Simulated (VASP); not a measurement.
# SiP8 in VASP: notebook

The runs below take SiP8 through single point, with PBEsol.

Everything below comes from runs of VASP 6.6.1. Logs are shortened: lines on timing, memory, paths and dates and some standing lists are left out, and cuts for length are marked.

**1. The cell of the first run**

The cell holds a slab with vacuum, 9 atoms: a = 3.317 Å, b = 5.406 Å, c = 26.783 Å, α = 90.00°, β = 90.00°, γ = 107.87°.

**2. Single point, PBEsol**

Input file INCAR:

```
SYSTEM = SiP8
  PREC = Accurate
  ENCUT = 400
  EDIFF = 1E-6
  ISMEAR = 0
  SIGMA = 0.1
  LREAL = .FALSE.
  LASPH = .TRUE.
  NELM = 120
  ALGO = Normal
  ISIF = 2
  LWAVE = .FALSE.
  LCHARG = .TRUE.
  LDIPOL = .TRUE.
  IDIPOL = 3
  DIPOL = 0.5 0.5 0.476
  GGA = PS
  LELF = .TRUE.
  LVHAR = .TRUE.
  LVACPOTAV = .TRUE.
  NBANDS = 32
  GGA_COMPAT = .FALSE.
  NELMDL = -8
```

Input file KPOINTS:

```
regular mesh
0
G
  9 6 1
  0 0 0
```

Input file POSCAR:

```
SiP8
1.0
    3.3174136595      0.0000000000      0.0000000000
   -1.6587068297      5.1453554183      0.0000000000
    0.0000000000      0.0000000000     26.7826170896
P Si
8 1
Direct
    0.8947174794      0.7894349588      0.3173700304
    0.3947174794      0.7894349588      0.3728857518
    0.6052825206      0.2105650412      0.3957263359
    0.1052825206      0.2105650412      0.4512420574
    0.8899750667      0.7797068916      0.4701478745
    0.4059888617      0.8116678448      0.5255030043
    0.6205185213      0.2407494228      0.5427516113
    0.1097687302      0.2191881237      0.5983274833
    0.3355539499      0.6697696039      0.6082646330
```

Potentials or basis: VASP PAW PBE potentials, release 64 (P, Si).

Run with:

```sh
> cat potpaw_PBE.64/P/POTCAR potpaw_PBE.64/Si/POTCAR > POTCAR
> mpirun -np 1 vasp_std > vasp.out
```

OUTCAR:

```text
SYSTEM = SiP8
   PREC = Accurate
   ENCUT = 400
   EDIFF = 1E-6
   ISMEAR = 0
   LREAL = .FALSE.
   LASPH = .TRUE.
   NELM = 120
   ISIF = 2
   GGA = PS
   NELMDL = -8

 ion  position               nearest neighbor table
   1  0.895  0.789  0.317-   2 2.23   2 2.23
   2  0.395  0.789  0.373-   1 2.23   1 2.23   3 2.25
   3  0.605  0.211  0.396-   4 2.23   4 2.23   2 2.25
   4  0.105  0.211  0.451-   3 2.23   3 2.23   5 2.27
   5  0.890  0.780  0.470-   6 2.23   6 2.23   4 2.27
   6  0.406  0.812  0.526-   5 2.23   5 2.23   7 2.26   9 2.33
   7  0.621  0.241  0.543-   8 2.23   8 2.23   6 2.26
   8  0.110  0.219  0.598-   7 2.23   7 2.23   9 2.33
   9  0.336  0.670  0.608-   8 2.33   6 2.33

  LATTYP: Found a base centered orthorhombic cell.
 ALAT       =     3.3174136595
 B/A-ratio  =     3.1020282343
 C/A-ratio  =     8.0733426213

  Lattice vectors:

 A1 = (   1.6587068297,  -5.1453554183,   0.0000000000)
 A2 = (   1.6587068298,   5.1453554183,   0.0000000000)
 A3 = (   0.0000000000,   0.0000000000,  26.7826170896)

Analysis of symmetry for initial positions (statically):
=====================================================================
 Subroutine PRICEL returns:
 Original cell was already a primitive cell.

 Routine SETGRP: Setting up the symmetry group for a
 base centered orthorhombic supercell.

 Subroutine GETGRP returns: Found  1 space group operations
 (whereof  1 operations were pure point group operations)
 out of a pool of  8 trial point group operations.

The static configuration has the point symmetry C_1 .

Analysis of symmetry for dynamics (positions and initial velocities):
=====================================================================
 Subroutine PRICEL returns:
 Original cell was already a primitive cell.

 Routine SETGRP: Setting up the symmetry group for a
 base centered orthorhombic supercell.

 Subroutine GETGRP returns: Found  1 space group operations
 (whereof  1 operations were pure point group operations)
 out of a pool of  8 trial point group operations.

The dynamic configuration has the point symmetry C_1 .

 Subroutine INISYM returns: Found  1 space group operations
 (whereof  1 operations are pure point group operations),
[... 132 lines left out ...]
   EDIFF  = 0.1E-05   stopping-criterion for ELM
   LREAL  =      F    real-space projection
   EDIFFG = 0.1E-04   stopping-criterion for IOM
   NSW    =      0    number of steps for IOM
   IBRION =     -1    ionic relax: 0-MD 1-quasi-New 2-CG
   NFREE  =      0    steps in history (QN), initial steepest desc. (CG)
   ISIF   =      2    stress and relaxation
   ISYM   =      2    0-nonsym 1-usesym 2-fastsym
   POTIM  = 0.5000    time-step for ionic-motion
   TEBEG  =    0.0;   TEEND  =   0.0 temperature during run
   PSTRESS=    0.0 pullay stress
   NELECT =      44.0000    total number of electrons
   NUPDOWN=      -1.0000    fix difference up-down
   EMIN   =  10.00;   EMAX   =-10.00  energy-range for DOS
   EFERMI =   0.00;   METHOD = LEGACY
   ISMEAR =     0;   SIGMA  =   0.10  broadening in eV -4-tet -1-fermi 0-gaus
   EFERMI_NEDOS =   21; number of points for ismear=-14 and -15
   IALGO  =     38    algorithm
   IMIX   =      4    mixing-type and parameters
     AMIX     =   0.40;   BMIX     =  1.00
     AMIX_MAG =   1.60;   BMIX_MAG =  1.00
  volume/ion in A,a.u.               =      50.80       342.79
  Fermi-wavevector in a.u.,A,eV,Ry     =   0.750245  1.417757  7.658276  0.562867
  Thomas-Fermi vector in A             =   1.846951
   LORBIT       =      0    0 simple, 1 ext, 2 COOP (PROOUT), +10 PAW based schemes
   GGA     = PS    functional components
   LHFCALC =     F    Hartree Fock is set to
   AEXX    =    0.0000 exact exchange contribution
   IVDW    =     0    specifies the selected vdW correction
   LEPSILON=     F    determine dielectric tensor
   LRPA    =     F    only Hartree local field effects (RPA)
 non-spin polarized calculation
 Gauss-broadening in eV      SIGMA  =   0.10
  energy-cutoff  :      400.00
  volume of cell :      457.16
 maximum number of plane-waves:      8349
 NGX is ok and might be reduce to    24
   NGX = 11   NGY = 17   NGZ = 87

 dipolmoment           0.000000      0.000000      0.526212 electrons x Angstroem

 number of electron      43.9999997 magnetization

 dipolmoment           0.000000      0.000000     -0.064877 electrons x Angstroem

 Free energy of the ion-electron system (eV)
  ---------------------------------------------------
  ext. energy  EPLUGINS =         0.00000000
  ---------------------------------------------------
  free energy    TOTEN  =       -49.62549994 eV

  energy without entropy =      -49.61262554  energy(sigma->0) =      -49.61906274

 E-fermi :  -0.8439     XC(G=0):  -4.1795

 val. band max:       -0.8502913006   @ k =  -0.3333   0.3333   0.0000
 cond. band min:      -0.7428365056   @ k =  -0.3333   0.1667   0.0000
 fundamental gap:      0.1074547950
 Fermi energy:        -0.8439090805

 k-point     1 :       0.0000    0.0000    0.0000
  band No.  band energies     occupation
      1     -16.5265      2.00000
      2     -15.2979      2.00000
      3     -14.1017      2.00000
      4     -13.2975      2.00000
      5     -10.1735      2.00000
      6     -10.0268      2.00000
[... 829 lines left out ...]
     31       2.2201      0.00000
     32       2.8065      0.00000

 [... further k-points ...]
[... 5 lines left out ...]
  --------------------------------------------------------------------------------------
  -------------------------------------------------------------------------------------
  Total       -4.9296792      2.0075568     -2.0130904     -0.0059624     -0.3015184     -0.0047211
  in kB      -17.2767170      7.0357500     -7.0551435     -0.0208961     -1.0567114     -0.0165456
  external PRESSURE =      -5.7653701 kB  Pullay stress =       0.0000000 kB

 VOLUME and BASIS-vectors are now :
 -----------------------------------------------------------------------------
  energy-cutoff  :      400.00
  volume of cell :      457.16
      direct lattice vectors                 reciprocal lattice vectors
     3.317413660  0.000000000  0.000000000     0.301439646  0.097175017  0.000000000
    -1.658706830  5.145355418  0.000000000     0.000000000  0.194350034  0.000000000
     0.000000000  0.000000000 26.782617090     0.000000000  0.000000000  0.037337651

 POSITION                                       TOTAL-FORCE (eV/Angst)
 -----------------------------------------------------------------------------------
      1.65871      4.06192      8.50000         0.000441      0.000911      1.200898
      0.00000      4.06192      9.98686         0.000434      0.055749     -1.048528
      1.65871      1.08343     10.59859        -0.001785      0.111446     -0.081240
      0.00000      1.08343     12.08544         0.002184     -0.187655     -0.097323
      1.65911      4.01187     12.59179        -0.000214      0.018733      0.017725
      0.00051      4.17632     14.07435         0.000319      0.015272     -0.004629
      1.65918      1.23874     14.53631        -0.000085     -0.004148      0.040324
      0.00058      1.12780     16.02478        -0.000207      0.005366     -0.021324
      0.00222      3.44620     16.29092        -0.001088     -0.015674     -0.005903
 -----------------------------------------------------------------------------------
    total drift:                                0.000055      0.000183     -0.000765

  FREE ENERGIE OF THE ION-ELECTRON SYSTEM (eV)
  ---------------------------------------------------
  free  energy   TOTEN  =       -49.6254999432 eV

  energy  without entropy=      -49.6126255385  energy(sigma->0) =      -49.61906274

 vacuum level on the upper side and lower side of the slab         3.841         4.529
```

stdout:

```text
POSCAR found type information on POSCAR P Si
 POSCAR found :  2 types and       9 ions
 scaLAPACK will be used
 -----------------------------------------------------------------------------
[... 42 lines left out ...]
|     Did not find any points to average over, which means that no vacuum     |
|     field-free region was found. Please increase the size of  your cell     |
|     in the dimension of the dipole correction to obtain accurate            |
|     workfunction values.                                                    |
|                                                                             |
 -----------------------------------------------------------------------------
```

Wall time 5.8 min (1 thread of Intel Xeon 6975P-C (Granite Rapids), shared host); peak memory 0.49 GiB.

What came out:

```yaml
Free_energy: -49.6255 eV
Largest_force: 1.201 eV/Å
Band_gap_on_the_k_mesh: zero (bands 22 and 23 overlap by 0.64 eV)
```

Forces on the atoms (eV/Å):
```
P    0.000  0.001  1.201
P    0.000  0.056 -1.049
P   -0.002  0.111 -0.081
P    0.002 -0.188 -0.097
P    0.000  0.019  0.018
P    0.000  0.015 -0.005
P    0.000 -0.004  0.040
P    0.000  0.005 -0.021
Si  -0.001 -0.016 -0.006
```

Caveat: the PAW data sets were made with another functional, which shifts forces and pressure a little.

**3. Single point, PBEsol**

Edit INCAR of step 2 so:

```diff
@@ -12,10 +12,7 @@
   LWAVE = .FALSE.
-  LCHARG = .TRUE.
+  LCHARG = .FALSE.
   LDIPOL = .TRUE.
   IDIPOL = 3
-  DIPOL = 0.5 0.5 0.476
+  DIPOL = 0.5 0.5 0.475
   GGA = PS
-  LELF = .TRUE.
-  LVHAR = .TRUE.
-  LVACPOTAV = .TRUE.
   NBANDS = 32
```

Input file KPOINTS:

```
Automatic mesh
0
G
  9 6 1
  0 0 0
```

Input file POSCAR:

```
SiP8
1.0
    3.3174136595      0.0000000000      0.0000000000
   -1.6587068297      5.1453554183      0.0000000000
    0.0000000000      0.0000000000     26.7826170896
P Si
8 1
Direct
    0.8947174794      0.7894349588      0.3173700304
    0.3947174794      0.7894349588      0.3728857518
    0.6052825206      0.2105650412      0.3957263359
    0.1052825206      0.2105650412      0.4512420574
    0.8840203023      0.7673244023      0.4613781847
    0.3833628525      0.7664811700      0.5176765523
    0.6052599789      0.2008711568      0.5258656681
    0.0902214399      0.1788639823      0.5899845420
    0.5639010978      1.1248018211      0.6466407442
```

Potentials or basis: VASP PAW PBE potentials, release 64 (P, Si).

Run with:

```sh
> cat potpaw_PBE.64/P/POTCAR potpaw_PBE.64/Si/POTCAR > POTCAR
> mpirun -np 1 vasp_std > vasp.out
```

It took 5.4 min on 1 thread of Intel Xeon 6975P-C (Granite Rapids), shared host; peak memory 0.5 GiB.

The run converged. Its results:

```
Free energy            : -48.4086 eV
Largest force          : 1.231 eV/Å
Band gap on the k mesh : zero (bands 22 and 23 overlap by 0.41 eV)
```

Forces in eV/Å, atoms in the order of the input:
```
P    0.007  0.060  1.229
P   -0.007  0.194 -0.875
P    0.022  0.337 -0.747
P   -0.017 -0.625  0.354
P   -0.002  0.028  0.034
P    0.003  0.033 -0.013
P    0.005 -0.015  0.012
P   -0.018 -0.021 -0.006
Si   0.007  0.009  0.011
```

Levels at points of the mesh, in eV from the Fermi level:
| k point | band 19 | band 20 | band 21 | band 22 | band 23 | band 24 | band 25 | band 26 |
| --- | --- | --- | --- | --- | --- | --- | --- | --- |
| (0.00, 0.00, 0.00) | -1.83 | -1.27 | -0.34 | 0.33 | 0.37 | 1.10 | 1.45 | 1.70 |
| (0.00, 0.50, 0.00) | -1.48 | -1.07 | -0.60 | -0.18 | 0.51 | 0.54 | 1.22 | 1.50 |

Caveat: the PAW data sets were made with another functional, which shifts forces and pressure a little.

The gap in the log of VASP goes by the Fermi energy; the results here count the filled bands.